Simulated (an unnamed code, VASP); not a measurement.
# KAsO3 (Pbcn) in two plane-wave programs, part 2 of 2

One calculation is typed for both programs; each brings its own data sets. How far apart do they land? Of the first pair: The structure shown is the start of the unnamed-code relaxation below; VASP solves that cell, so the two are compared at the walk's first step.

VASP 6.6.1 and the unnamed code.

So far: The structure; the unnamed code: relaxation, PBEsol.

## Step 3: VASP: single point, PBEsol, start cell, pair 1

Level of this step: PBEsol; plane waves and PAW (K_sv, As, O) (VASP).

The same cell, functional, mesh and smearing now go to VASP, with its own data sets.

Lines of VASP's logs that name or quote its potential files are left out.

The input, INCAR:

```
SYSTEM = KAsO3
PREC = Accurate
ENCUT = 520
EDIFF = 1E-06
NELM = 120
ISMEAR = -1
SIGMA = 0.01
LREAL = Auto
ALGO = Normal
GGA = PS
NBANDS = 156
LORBIT = 11
LWAVE = .FALSE.
LCHARG = .FALSE.
ISIF = 2
LASPH = .TRUE.
GGA_COMPAT = .FALSE.
EFERMI = MIDGAP
KPAR = 4
```

The input, POSCAR:

```
KAsO3
1.0
   11.3833470000      0.0000000000      0.0000000000
    0.0000000000     11.5103470000      0.0000000000
    0.0000000000      0.0000000000      4.9027910000
K As O
8 8 24
Direct
    0.5000000220      0.8099104440      0.2500001020
    0.0000000220      0.6900895994      0.7500001020
    0.5000000220      0.1900895994      0.7500001020
    0.0000000220      0.3099104440      0.2500001020
    0.5000000220      0.6098382394      0.7500001020
    0.0000000220      0.8901618040      0.2500001020
    0.5000000220      0.3901618040      0.2500001020
    0.0000000220      0.1098382394      0.7500001020
    0.7303496502      0.9111910570      0.7204437228
    0.7696503937      0.5888089864      0.2204437228
    0.2303496502      0.5888089864      0.2795564812
    0.2696503937      0.9111910570      0.7795564812
    0.2696503937      0.0888089864      0.2795564812
    0.2303496502      0.4111910570      0.7795564812
    0.7696503937      0.4111910570      0.7204437228
    0.7303496502      0.0888089864      0.2204437228
    0.8743999238      0.9000940415      0.7488663600
    0.6256001200      0.5999060019      0.2488663600
    0.3743999239      0.5999060019      0.2511338440
    0.1256001201      0.9000940415      0.7511338440
    0.1256001201      0.0999060019      0.2511338440
    0.3743999239      0.4000940415      0.7511338440
    0.6256001200      0.4000940415      0.7488663600
    0.8743999238      0.0999060019      0.2488663600
    0.6388413487      0.8048983015      0.7906584229
    0.8611586952      0.6951017419      0.2906584229
    0.1388413487      0.6951017419      0.2093417811
    0.3611586952      0.8048983015      0.7093417811
    0.3611586952      0.1951017419      0.2093417811
    0.1388413487      0.3048983015      0.7093417811
    0.8611586952      0.3048983015      0.7906584229
    0.6388413487      0.1951017419      0.2906584229
    0.6862187589      0.9580003974      0.3898409600
    0.8137812850      0.5419996460      0.8898409600
    0.1862187589      0.5419996460      0.6101592440
    0.3137812851      0.9580003974      0.1101592440
    0.3137812851      0.0419996460      0.6101592440
    0.1862187589      0.4580003974      0.1101592440
    0.8137812850      0.4580003974      0.3898409600
    0.6862187589      0.0419996460      0.8898409600
```

The input, KPOINTS:

```
Automatic mesh
0
Gamma
3 3 6
0 0 0
```

Potentials, in the order of the species: K_sv, As and O (PBE family, release 64).

Run with:

```
mpirun -np 4 vasp_std
```

Numbers of over 12 decimals in the logs are rounded to 6 here.

Log:

```text
[banner, memory and clock lines left out]
running    4 mpi-ranks, on    1 nodes
[...]
|                                                                             |
|               ----> ADVICE to this user running VASP <----                  |
|                                                                             |
|     You enforced a specific xc type in the INCAR file but a different       |
|     [... a line on the potential file left out ...]
|     I HOPE YOU KNOW WHAT YOU ARE DOING!                                     |
|                                                                             |

 LDA part: xc-table for (Slater+PW92), standard interpolation
 POSCAR, INCAR and KPOINTS ok, starting setup
[...]
entering main loop
       N       E                     dE             d eps       ncg     rms          rms(c)
DAV:   1     0.206707332443E+04    0.20671E+04   -0.12964E+05  4992   0.154E+03
DAV:   2    -0.772408170130E+02   -0.21443E+04   -0.20839E+04  6112   0.400E+02
DAV:   3    -0.265380302132E+03   -0.18814E+03   -0.18656E+03  6072   0.118E+02
DAV:   4    -0.274324092590E+03   -0.89438E+01   -0.89167E+01  7408   0.229E+01
[...]
DAV:  15    -0.236042151985E+03   -0.28758E-04   -0.62973E-05  5624   0.226E-02    0.136E-02
DAV:  16    -0.236042165977E+03   -0.13991E-04   -0.26347E-05  5616   0.146E-02    0.673E-03
DAV:  17    -0.236042166703E+03   -0.72694E-06   -0.24633E-06  4408   0.641E-03
   1 F= -.23604217E+03 E0= -.23604217E+03  d E =0.000000E+00
```

From OUTCAR (step 3):

```text
  Total       11.2932701      8.9402324      6.7810375      0.0000000      0.0000000      0.0000000
  in kB       28.1662174     22.2975742     16.9123890      0.0000000      0.0000000      0.0000000
  external PRESSURE =      22.4587269 kB  Pullay stress =       0.0000000 kB

 POSITION                                       TOTAL-FORCE (eV/Angst)
 -----------------------------------------------------------------------------------
      5.69167      9.32235      1.22570        -0.000000      0.025100     -0.000000
      0.00000      7.94317      3.67709        -0.000000     -0.025100     -0.000000
      5.69167      2.18800      3.67709        -0.000000     -0.025100     -0.000000
      0.00000      3.56718      1.22570        -0.000000      0.025100     -0.000000
      5.69167      7.01945      3.67709        -0.000000     -0.021837     -0.000000
      0.00000     10.24607      1.22570        -0.000000      0.021837     -0.000000
      5.69167      4.49090      1.22570        -0.000000      0.021837     -0.000000
      0.00000      1.26428      3.67709        -0.000000     -0.021837     -0.000000
      8.31382     10.48813      3.53219         0.021525      0.037578      0.015559
      8.76120      6.77740      1.08079        -0.021525     -0.037578      0.015559
      2.62215      6.77740      1.37061         0.021525     -0.037578     -0.015559
      3.06952     10.48813      3.82200        -0.021525      0.037578     -0.015559
      3.06952      1.02222      1.37061        -0.021525     -0.037578     -0.015559
      2.62215      4.73295      3.82200         0.021525      0.037578     -0.015559
[...]
-----------------------------------------------------------------------------------
    total drift:                               -0.000942     -0.000994     -0.007163

  FREE ENERGIE OF THE ION-ELECTRON SYSTEM (eV)
  ---------------------------------------------------
  free  energy   TOTEN  =      -236.0421667035 eV

  energy  without entropy=     -236.0421667035  energy(sigma->0) =     -236.04216670

[... 3 further parts left out ...]
[key lines of the parts left out:]
E-fermi :   1.2548
```

The run ends at a pressure of 2.25 GPa, with forces up to 0.64 eV/Å.

## Step 4: Differences

Known differences besides the potentials themselves: the data sets hold 336 valence electrons in the unnamed code (on its default PAW (the set named soft_2) files) and 256 in VASP; the cutoff is 420 eV in the unnamed code and 520 eV in VASP (PREC = Accurate, projectors in real space); the unnamed code makes its cores anew for this functional, VASP keeps those of its PBE data sets. Total energies have different zeros and are not compared.

Forces on 10 of the 40 atoms, those with the largest forces and the largest differences (eV/Å; atoms numbered as in POSCAR):

```
atom         unnamed x, y, z            VASP x, y, z
 O18   -0.054, 0.022, -0.004    -0.630, 0.064, 0.045
 O19     0.054, 0.022, 0.004    0.630, 0.064, -0.045
 O20   -0.054, -0.022, 0.004  -0.630, -0.064, -0.045
 O21    -0.054, 0.022, 0.004   -0.630, 0.064, -0.045
 O22    0.054, -0.022, 0.004   0.630, -0.064, -0.045
 O23  -0.054, -0.022, -0.004   -0.630, -0.064, 0.045
 O24    0.054, 0.022, -0.004     0.630, 0.064, 0.045
 O25    0.018, 0.046, -0.012   -0.369, -0.412, 0.112
 O26  -0.018, -0.046, -0.012     0.369, 0.412, 0.112
 O27    0.018, -0.046, 0.012   -0.369, 0.412, -0.112
```

The forces differ by 232 meV/Å r.m.s., where the r.m.s. force is 0.082 eV/Å in the unnamed code and 0.242 eV/Å in VASP: the atoms lie near their places of rest in the unnamed code, so a percentage would say little (all taken over all components).

## Step 5: unnamed code: relaxation, PBEsol

This run makes the geometry at which the two programs are then compared. The cell compared in this pair holds 643.98 Å³, against 642.39 Å³ for the pair before.

The structure compared here is the end of the unnamed-code relaxation.

This is the run of step 2 again, met here at its other cell.

## Step 6: VASP: single point, PBEsol, relaxed cell, pair 2

The same cell, functional, mesh and smearing now go to VASP, with its own data sets.

Edit INCAR of step 3 so:

```diff
@@ -2,3 +2,3 @@
 PREC = Accurate
-ENCUT = 520
+ENCUT = 600
 EDIFF = 1E-06
```

The input, POSCAR:

```
KAsO3
1.0
   11.3298816526      0.0000000000      0.0000000000
    0.0000000000     11.5556004819      0.0000000000
    0.0000000000      0.0000000000      4.9187655686
K As O
8 8 24
Direct
    0.5000000000      0.8105017039      0.2500000000
    1.0000000000      0.6894982961      0.7500000000
    0.5000000000      0.1894982961      0.7500000000
    1.0000000000      0.3105017039      0.2500000000
    0.5000000000      0.6095375038      0.7500000000
    1.0000000000      0.8904624962      0.2500000000
    0.5000000000      0.3904624962      0.2500000000
    1.0000000000      0.1095375038      0.7500000000
    0.7302771180      0.9115210848      0.7217842118
    0.7697228820      0.5884789152      0.2217842118
    0.2302771180      0.5884789152      0.2782157882
    0.2697228820      0.9115210848      0.7782157882
    0.2697228820      0.0884789152      0.2782157882
    0.2302771180      0.4115210848      0.7782157882
    0.7697228820      0.4115210848      0.7217842118
    0.7302771180      0.0884789152      0.2217842118
    0.8750977282      0.9003339000      0.7491473437
    0.6249022718      0.5996661000      0.2491473437
    0.3750977282      0.5996661000      0.2508526563
    0.1249022718      0.9003339000      0.7508526563
    0.1249022718      0.0996661000      0.2508526563
    0.3750977282      0.4003339000      0.7508526563
    0.6249022718      0.4003339000      0.7491473437
    0.8750977282      0.0996661000      0.2491473437
    0.6385426341      0.8057750442      0.7927077003
    0.8614573659      0.6942249558      0.2927077003
    0.1385426341      0.6942249558      0.2072922997
    0.3614573659      0.8057750442      0.7072922997
    0.3614573659      0.1942249558      0.2072922997
    0.1385426341      0.3057750442      0.7072922997
    0.8614573659      0.3057750442      0.7927077003
    0.6385426341      0.1942249558      0.2927077003
    0.6853370537      0.9571846516      0.3898697576
    0.8146629463      0.5428153484      0.8898697576
    0.1853370537      0.5428153484      0.6101302424
    0.3146629463      0.9571846516      0.1101302424
    0.3146629463      0.0428153484      0.6101302424
    0.1853370537      0.4571846516      0.1101302424
    0.8146629463      0.4571846516      0.3898697576
    0.6853370537      0.0428153484      0.8898697576
```

KPOINTS is that of step 3.

Run with:

```
mpirun -np 4 vasp_std
```

Log:

```text
[banner, memory and clock lines left out]
running    4 mpi-ranks, on    1 nodes
[...]
[... a notice as in an earlier step ...]

 LDA part: xc-table for (Slater+PW92), standard interpolation
 POSCAR, INCAR and KPOINTS ok, starting setup
[...]
entering main loop
       N       E                     dE             d eps       ncg     rms          rms(c)
DAV:   1     0.222231395042E+04    0.22223E+04   -0.13961E+05  4992   0.172E+03
DAV:   2    -0.605336135732E+02   -0.22828E+04   -0.22127E+04  6176   0.422E+02
DAV:   3    -0.264395838445E+03   -0.20386E+03   -0.20218E+03  6040   0.124E+02
DAV:   4    -0.274203185682E+03   -0.98073E+01   -0.97774E+01  7216   0.242E+01
[...]
DAV:  15    -0.236156538056E+03   -0.30778E-04   -0.66546E-05  5672   0.237E-02    0.128E-02
DAV:  16    -0.236156550889E+03   -0.12833E-04   -0.26956E-05  5600   0.147E-02    0.724E-03
DAV:  17    -0.236156551185E+03   -0.29671E-06   -0.27298E-06  4336   0.686E-03
   1 F= -.23615655E+03 E0= -.23615655E+03  d E =0.000000E+00
```

OUTCAR, selected parts (step 6):

```text
  Total       10.9536686      6.4575398      3.2900677      0.0000000      0.0000000      0.0000000
  in kB       27.2518608     16.0658482      8.1854281      0.0000000      0.0000000      0.0000000
  external PRESSURE =      17.1677124 kB  Pullay stress =       0.0000000 kB

 POSITION                                       TOTAL-FORCE (eV/Angst)
 -----------------------------------------------------------------------------------
      5.66494      9.36583      1.22969        -0.000000     -0.003288     -0.000000
      0.00000      7.96757      3.68907        -0.000000      0.003288     -0.000000
      5.66494      2.18977      3.68907        -0.000000      0.003288     -0.000000
      0.00000      3.58803      1.22969        -0.000000     -0.003288     -0.000000
      5.66494      7.04357      3.68907        -0.000000      0.002084     -0.000000
      0.00000     10.28983      1.22969        -0.000000     -0.002084     -0.000000
      5.66494      4.51203      1.22969        -0.000000     -0.002084     -0.000000
      0.00000      1.26577      3.68907        -0.000000      0.002084     -0.000000
      8.27395     10.53317      3.55029        -0.077495      0.244681     -0.080901
      8.72087      6.80023      1.09090         0.077495     -0.244681     -0.080901
      2.60901      6.80023      1.36848        -0.077495     -0.244681      0.080901
      3.05593     10.53317      3.82786         0.077495      0.244681      0.080901
      3.05593      1.02243      1.36848         0.077495     -0.244681      0.080901
      2.60901      4.75537      3.82786        -0.077495      0.244681      0.080901
[...]
-----------------------------------------------------------------------------------
    total drift:                                0.000000      0.000000      0.000000

  FREE ENERGIE OF THE ION-ELECTRON SYSTEM (eV)
  ---------------------------------------------------
  free  energy   TOTEN  =      -236.1565511854 eV

  energy  without entropy=     -236.1565511854  energy(sigma->0) =     -236.15655119

[... 1 part as in an earlier step ...]

[... 2 further parts left out ...]
[key lines of the parts left out:]
E-fermi :   1.2137
```

The run ends at a pressure of 1.72 GPa, with forces up to 0.62 eV/Å.

## Step 7: Side by side

What differs besides the data sets and the points named for the pairs above, as far as they apply: the data sets hold 336 valence electrons in the unnamed code (on its default PAW (the set named soft_2) files) and 256 in VASP; the cutoff is 420 eV in the unnamed code and 600 eV in VASP (PREC = Accurate, projectors in real space); the unnamed code's pressure holds a Pulay correction, VASP's none. Total energies have different zeros and are not compared.

The two programs side by side:

```
              quantity  unnamed  VASP  difference
        pressure (GPa)    0.00   1.72       -1.71
gap on the k mesh (eV)   3.321  3.289      +0.032
```

Forces on 7 of the 40 atoms, those with the largest forces and the largest differences (eV/Å; atoms numbered as in POSCAR):

```
atom         unnamed x, y, z            VASP x, y, z
 O25   -0.003, -0.002, 0.001   -0.391, -0.461, 0.131
 O26     0.003, 0.002, 0.001     0.391, 0.461, 0.131
 O27   -0.003, 0.002, -0.001   -0.391, 0.461, -0.131
 O28   0.003, -0.002, -0.001   0.391, -0.461, -0.131
 O29    0.003, 0.002, -0.001    0.391, 0.461, -0.131
 O30  -0.003, -0.002, -0.001  -0.391, -0.461, -0.131
 O31    0.003, -0.002, 0.001    0.391, -0.461, 0.131
```

The forces differ by 232 meV/Å r.m.s., where the r.m.s. force is 0.002 eV/Å in the unnamed code and 0.233 eV/Å in VASP: the atoms lie near their places of rest in the unnamed code, so a percentage would say little (all taken over all components). A gap on the mesh is an upper bound, since the band edges may lie between its points.

## Step 8: Summary of results

```json
{
 "r.m.s. force difference (single point, PBEsol, start cell, pair 1)": "96 % of the r.m.s. force",
 "r.m.s. force difference (single point, PBEsol, relaxed cell, pair 2)": "100 % of the r.m.s. force",
 "difference in pressure (single point, PBEsol, relaxed cell, pair 2)": "-1.7 GPa"
}
```

The r.m.s. force difference is 100 % of the r.m.s. force (single point, PBEsol, relaxed cell, pair 2), beyond the 3 % picked in this series as the mark of a large difference. The data sets hold unlike numbers of valence electrons (336 in the unnamed code and 256 in VASP), so part of the differences may come from the potentials. What causes the difference of the single point, PBEsol, start cell, pair 1 pair stays open here. By the marks of this series, far apart in the single point, PBEsol, relaxed cell, pair 2 pair: the r.m.s. force difference, 100 % of the r.m.s. force and the difference in pressure, -1.7 GPa. What causes the difference of the single point, PBEsol, relaxed cell, pair 2 pair stays open here. How closely two codes agree says nothing of how well the functional describes the real material.

[Lines on the potential files, build, host, timing and source positions are cut from VASP's logs without a mark.]

[Logs are printed without paths, hosts, clocks, repeated set-up lines and the standing remarks that a program may print on its own settings, such as how far it seeks lower states.]

[Hosts, paths, dates, database ids (printed as entryN), source tags and the programs' standing remarks are cut or masked in the printed files.]

[VASP runs that did not converge can be left out without a line of their own.]
